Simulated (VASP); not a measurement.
BAsO$_{4}$ (strained measured structure), PBE single-point calculation: the unnamed code's output and VASP's

```
B As O
1.0
    -2.24257    2.17843    3.40663
     2.24257   -2.17843    3.40663
     2.24257    2.17843   -3.40663
B As O
1 1 4
Direct
  0.75099 0.25099 0.50000
  0.99733 0.99733 0.00000
  0.40869 0.29632 0.43891
  0.70156 0.14442 0.11041
  0.85741 0.96977 0.56109
  0.03402 0.59116 0.88959
```

The unnamed code printed

```
SCF 1 converged in 6 iterations: F = -7281.812591 eV  dr2 = 7.09e-8
  greatest PAW one-centre occupation: 1.000 electrons in one spin orbital (limit 2), on the As atom at site 1 (counted from 0), in its partial waves of l = 2
NSCF: frozen V_eff on 10 k-points
SCF converged after 6 iterations
Free energy (F): -7281.812591 eV
Harris-Foulkes:  -7281.812591 eV  (|F-HF|=5.79e-8)
Internal energy: -7281.812591 eV  (E = F + TS)
E sigma→0 (E₀):  -7281.812591 eV
Fermi energy:    6.461738 eV
--- Per-component energies (eV) ---
  E_band       = -411.325994
  E_kinetic    = 859.218747
  E_local      = -4003.865422  (includes V_loc(G=0)·N_el)
  E_nonlocal   = -459.692211
  E_hartree    = 1806.086141
  E_xc         = -404.317755
  E_vxc        = -491.597825  (∫ρ·V_xc dr)
  E_paw        = -2555.493903  (= ΣΔE_a)
  E_vpaw       = 72.428626  (= ΣTr[D̂ρ^β])
  E_aug_tail   = 0.010005  (compensation charges beyond the density's cutoff)
  E_ewald      = -2523.758192
  E_smearing   = -0.000000  (= −TS)
  E_closure    = 0.000000  (closes the sum)
  Σ components = -7281.812591   (vs F -7281.812591, Δ=0.00e0)
--- Forces (eV/Å), atoms counted from 1 ---
  atom   1  B      0.00000000     0.00000000     0.01196707
  atom   2  As     0.00000000     0.00000000    -0.04108487
  atom   3  O      0.42228164     0.32912289     0.24584794
  atom   4  O      0.34528242    -0.40256177    -0.23126786
  atom   5  O     -0.42228164    -0.32912289     0.24584794
  atom   6  O     -0.34528242     0.40256177    -0.23126786
  max |Σ_I F_I| component: 4.24e-5 eV/Å
--- Stress (GPa, compression-positive) ---
        6.960235      -0.044373       0.000000
       -0.044475      10.659759       0.000000
        0.000000       0.000000       7.806809
  P = ⅓ Tr σ = 8.4756 GPa (84.756 kbar)
--- Band table (eV; the first three rows and the last of 150) ---
  k-point 0: bands = ["-31.5549", "-31.5416", "-31.5306", "-31.4407", "-31.4314", "-16.5813", "-13.3657", "-13.3310", "-13.0011", "-6.5578", "-2.5228", "-2.4974", "-1.5599", "0.7994", "1.5144", "2.2697", "3.2363", "3.3537", "3.3932", "3.4709", "3.5525", "8.8743", "11.8204", "13.8707", "14.1053", "14.7922"]
  k-point 1: bands = ["-31.5549", "-31.5415", "-31.5306", "-31.4406", "-31.4314", "-16.4822", "-13.5094", "-13.3676", "-13.0376", "-6.3930", "-2.6998", "-2.3711", "-1.4133", "0.7005", "1.6560", "2.3430", "3.0203", "3.2618", "3.3209", "3.4661", "3.5582", "9.1771", "12.0216", "13.5367", "14.0672", "15.0920"]
  k-point 2: bands = ["-31.5548", "-31.5415", "-31.5307", "-31.4405", "-31.4313", "-16.1957", "-13.9366", "-13.3969", "-13.1400", "-5.9644", "-3.0925", "-1.9975", "-1.1629", "0.4970", "1.7837", "2.3425", "2.5955", "3.1461", "3.1906", "3.5909", "3.6855", "9.7118", "12.4348", "13.0541", "14.0536", "15.5795"]
  k-point 149: bands = ["-31.5550", "-31.5409", "-31.5299", "-31.4408", "-31.4315", "-15.3628", "-14.8933", "-13.5248", "-13.4118", "-4.6339", "-2.9819", "-1.5275", "-1.4222", "1.4074", "1.5177", "1.8979", "1.9993", "2.0277", "2.2620", "3.9642", "3.9986", "10.6074", "12.2329", "12.5063", "12.5293", "16.0791"]
```

Datasets and cutoffs are each program's own. VASP's cell holds 32 valence electrons and the unnamed code's 42. The unnamed code's stress includes a Pulay correction; VASP's doesn't.

**Question.** What does VASP give for the same cell and level of theory?

**Answer.** gap between bands v and c 4.83 eV; least direct gap 5.29 eV; pressure 10.7 GPa; largest force 0.93 eV/Å.

From OUTCAR

```
k-points           NKPTS =    150   k-points in BZ     NKDIM =    150   number of bands    NBANDS=     25

   NELECT =      32.0000    total number of electrons

   dimension x,y,z NGX =    36 NGY =   36 NGZ =   36
   dimension x,y,z NGXF=    72 NGYF=   72 NGZF=   72

  energy-cutoff  :      520.00
  volume of cell :       66.57
      direct lattice vectors                 reciprocal lattice vectors
    -2.242570992  2.178433461  3.406631879     0.000000000  0.229522732  0.146772536
     2.242570992 -2.178433461  3.406631879     0.222958382  0.000000000  0.146772536
     2.242570992  2.178433461 -3.406631879     0.222958382  0.229522732  0.000000000

 k-points in reciprocal lattice and weights: KPOINTS created by Atomic Simulation Env
   0.00000000  0.00000000  0.00000000       0.002
   0.12500000 -0.00000000  0.00000000       0.008
   0.25000000 -0.00000000  0.00000000       0.008
   0.37500000  0.00000000  0.00000000       0.008
   0.50000000 -0.00000000  0.00000000       0.004
   0.00000000  0.12500000 -0.00000000       0.008
   0.12500000  0.12500000 -0.00000000       0.008
  -0.00000000 -0.25000000  0.12500000       0.008
   ...

 E-fermi :   1.0408

 k-point     1 :       0.0000    0.0000    0.0000
  band No.  band energies     occupation
      1     -20.0414      2.00000
      2     -16.8613      2.00000
      3     -16.8288      2.00000
      4     -16.5063      2.00000
      5      -9.9918      2.00000
      6      -5.9666      2.00000
      7      -5.9406      2.00000
      8      -5.0084      2.00000
      9      -2.6189      2.00000
     10      -1.8884      2.00000
     11      -1.1696      2.00000
     12      -0.2016      2.00000
     13      -0.0820      2.00000
     14      -0.0330      2.00000
     15       0.0470      2.00000
     16       0.1113      2.00000
     17       5.4021      0.00000
     18       8.3436      0.00000
     19      10.3962      0.00000
     20      10.6311      0.00000
     21      11.3659      0.00000
     22      14.2149      0.00000
     23      14.5538      0.00000
     24      14.6343      0.00000
     25      15.0434      0.00000

 k-point     2 :       0.1250   -0.0000    0.0000
  band No.  band energies     occupation
      1     -19.9670      2.00000
      2     -16.9319      2.00000
      3     -16.8719      2.00000
      4     -16.5628      2.00000
      5      -9.8538      2.00000
      6      -5.9762      2.00000
      7      -5.9162      2.00000
      8      -4.9563      2.00000
      9      -2.6528      2.00000
     10      -1.7827      2.00000
     11      -1.1592      2.00000
     12      -0.3568      2.00000
     13      -0.2443      2.00000
     14      -0.0036      2.00000
     15       0.0350      2.00000
     16       0.1059      2.00000
     17       5.6325      0.00000
     18       8.4944      0.00000
     19      10.1838      0.00000
     20      10.4934      0.00000
     21      11.5459      0.00000
     22      14.0888      0.00000
     23      14.4902      0.00000
     24      14.7065      0.00000
     25      15.3560      0.00000

 k-point     3 :       0.2500   -0.0000    0.0000
  band No.  band energies     occupation
      1     -19.7591      2.00000
      2     -17.2563      2.00000
      3     -16.9006      2.00000
      4     -16.6392      2.00000
      5      -9.5168      2.00000
      6      -6.0551      2.00000
      7      -5.7687      2.00000
      8      -4.8480      2.00000
      9      -2.6780      2.00000
     10      -1.6937      2.00000
     11      -1.1609      2.00000
     12      -0.9311      2.00000
     13      -0.3826      2.00000
     14      -0.0379      2.00000
     15       0.0493      2.00000
     16       0.3061      2.00000
     17       6.0764      0.00000
     18       8.8444      0.00000
     19       9.8128      0.00000
     20      10.2842      0.00000
     21      11.8602      0.00000
     22      13.8361      0.00000
     23      14.4900      0.00000
     24      14.7343      0.00000
     25      15.6967      0.00000

 k-point     4 :       0.3750    0.0000    0.0000
  band No.  band energies     occupation
      1     -19.4826      2.00000
      2     -17.6698      2.00000
      3     -16.9222      2.00000
      4     -16.6901      2.00000
      5      -9.1696      2.00000
      6      -6.1302      2.00000
      7      -5.5301      2.00000
      8      -4.8196      2.00000
      9      -2.6348      2.00000
     10      -2.0591      2.00000
     11      -1.3139      2.00000
     12      -0.9299      2.00000
     13      -0.5249      2.00000
     14      -0.1571      2.00000
     15       0.1717      2.00000
     16       0.5050      2.00000
     17       6.3909      0.00000
     18       9.1668      0.00000
     19       9.6073      0.00000
     20      10.1584      0.00000
     21      12.1848      0.00000
     22      13.5672      0.00000
     23      14.3200      0.00000
     24      14.6251      0.00000
     25      15.8746      0.00000

 ...

  Total        3.8798362      5.3721683      4.0597070     -0.0252518      0.0000000      0.0000000
  in kB       93.3787965    129.2958235     97.7078757     -0.6077541      0.0000000      0.0000000
  external PRESSURE =     106.7941652 kB  Pullay stress =       0.0000000 kB

 POSITION                                       TOTAL-FORCE (eV/Angst)
 -----------------------------------------------------------------------------------
      0.00000      2.17843      1.71006        -0.000000     -0.000000      0.018010
      0.00000      0.00000      6.79510        -0.000000     -0.000000     -0.069651
      0.73231      1.20092      0.90649         0.589615      0.576998      0.435943
     -1.00184      1.45421      2.50585         0.600018     -0.564184     -0.410123
      1.51026      0.97752      4.31313        -0.589615     -0.576998      0.435943
      3.24441      0.72422     -0.90078        -0.600018      0.564184     -0.410123
 -----------------------------------------------------------------------------------
    total drift:                               -0.000001     -0.000001      0.000339

  FREE ENERGIE OF THE ION-ELECTRON SYSTEM (eV)
  ---------------------------------------------------
  free  energy   TOTEN  =       -41.0353665431 eV

  energy  without entropy=      -41.0353665431  energy(sigma->0) =      -41.03536654
```

Time and hardware: the PBE single point behind this (6 atoms in its input) took 3.8 min of wall time on one MPI rank of Intel Xeon Platinum 8488C. The command was `mpirun -np 1 vasp_std`. The host was shared, so the time is rough.
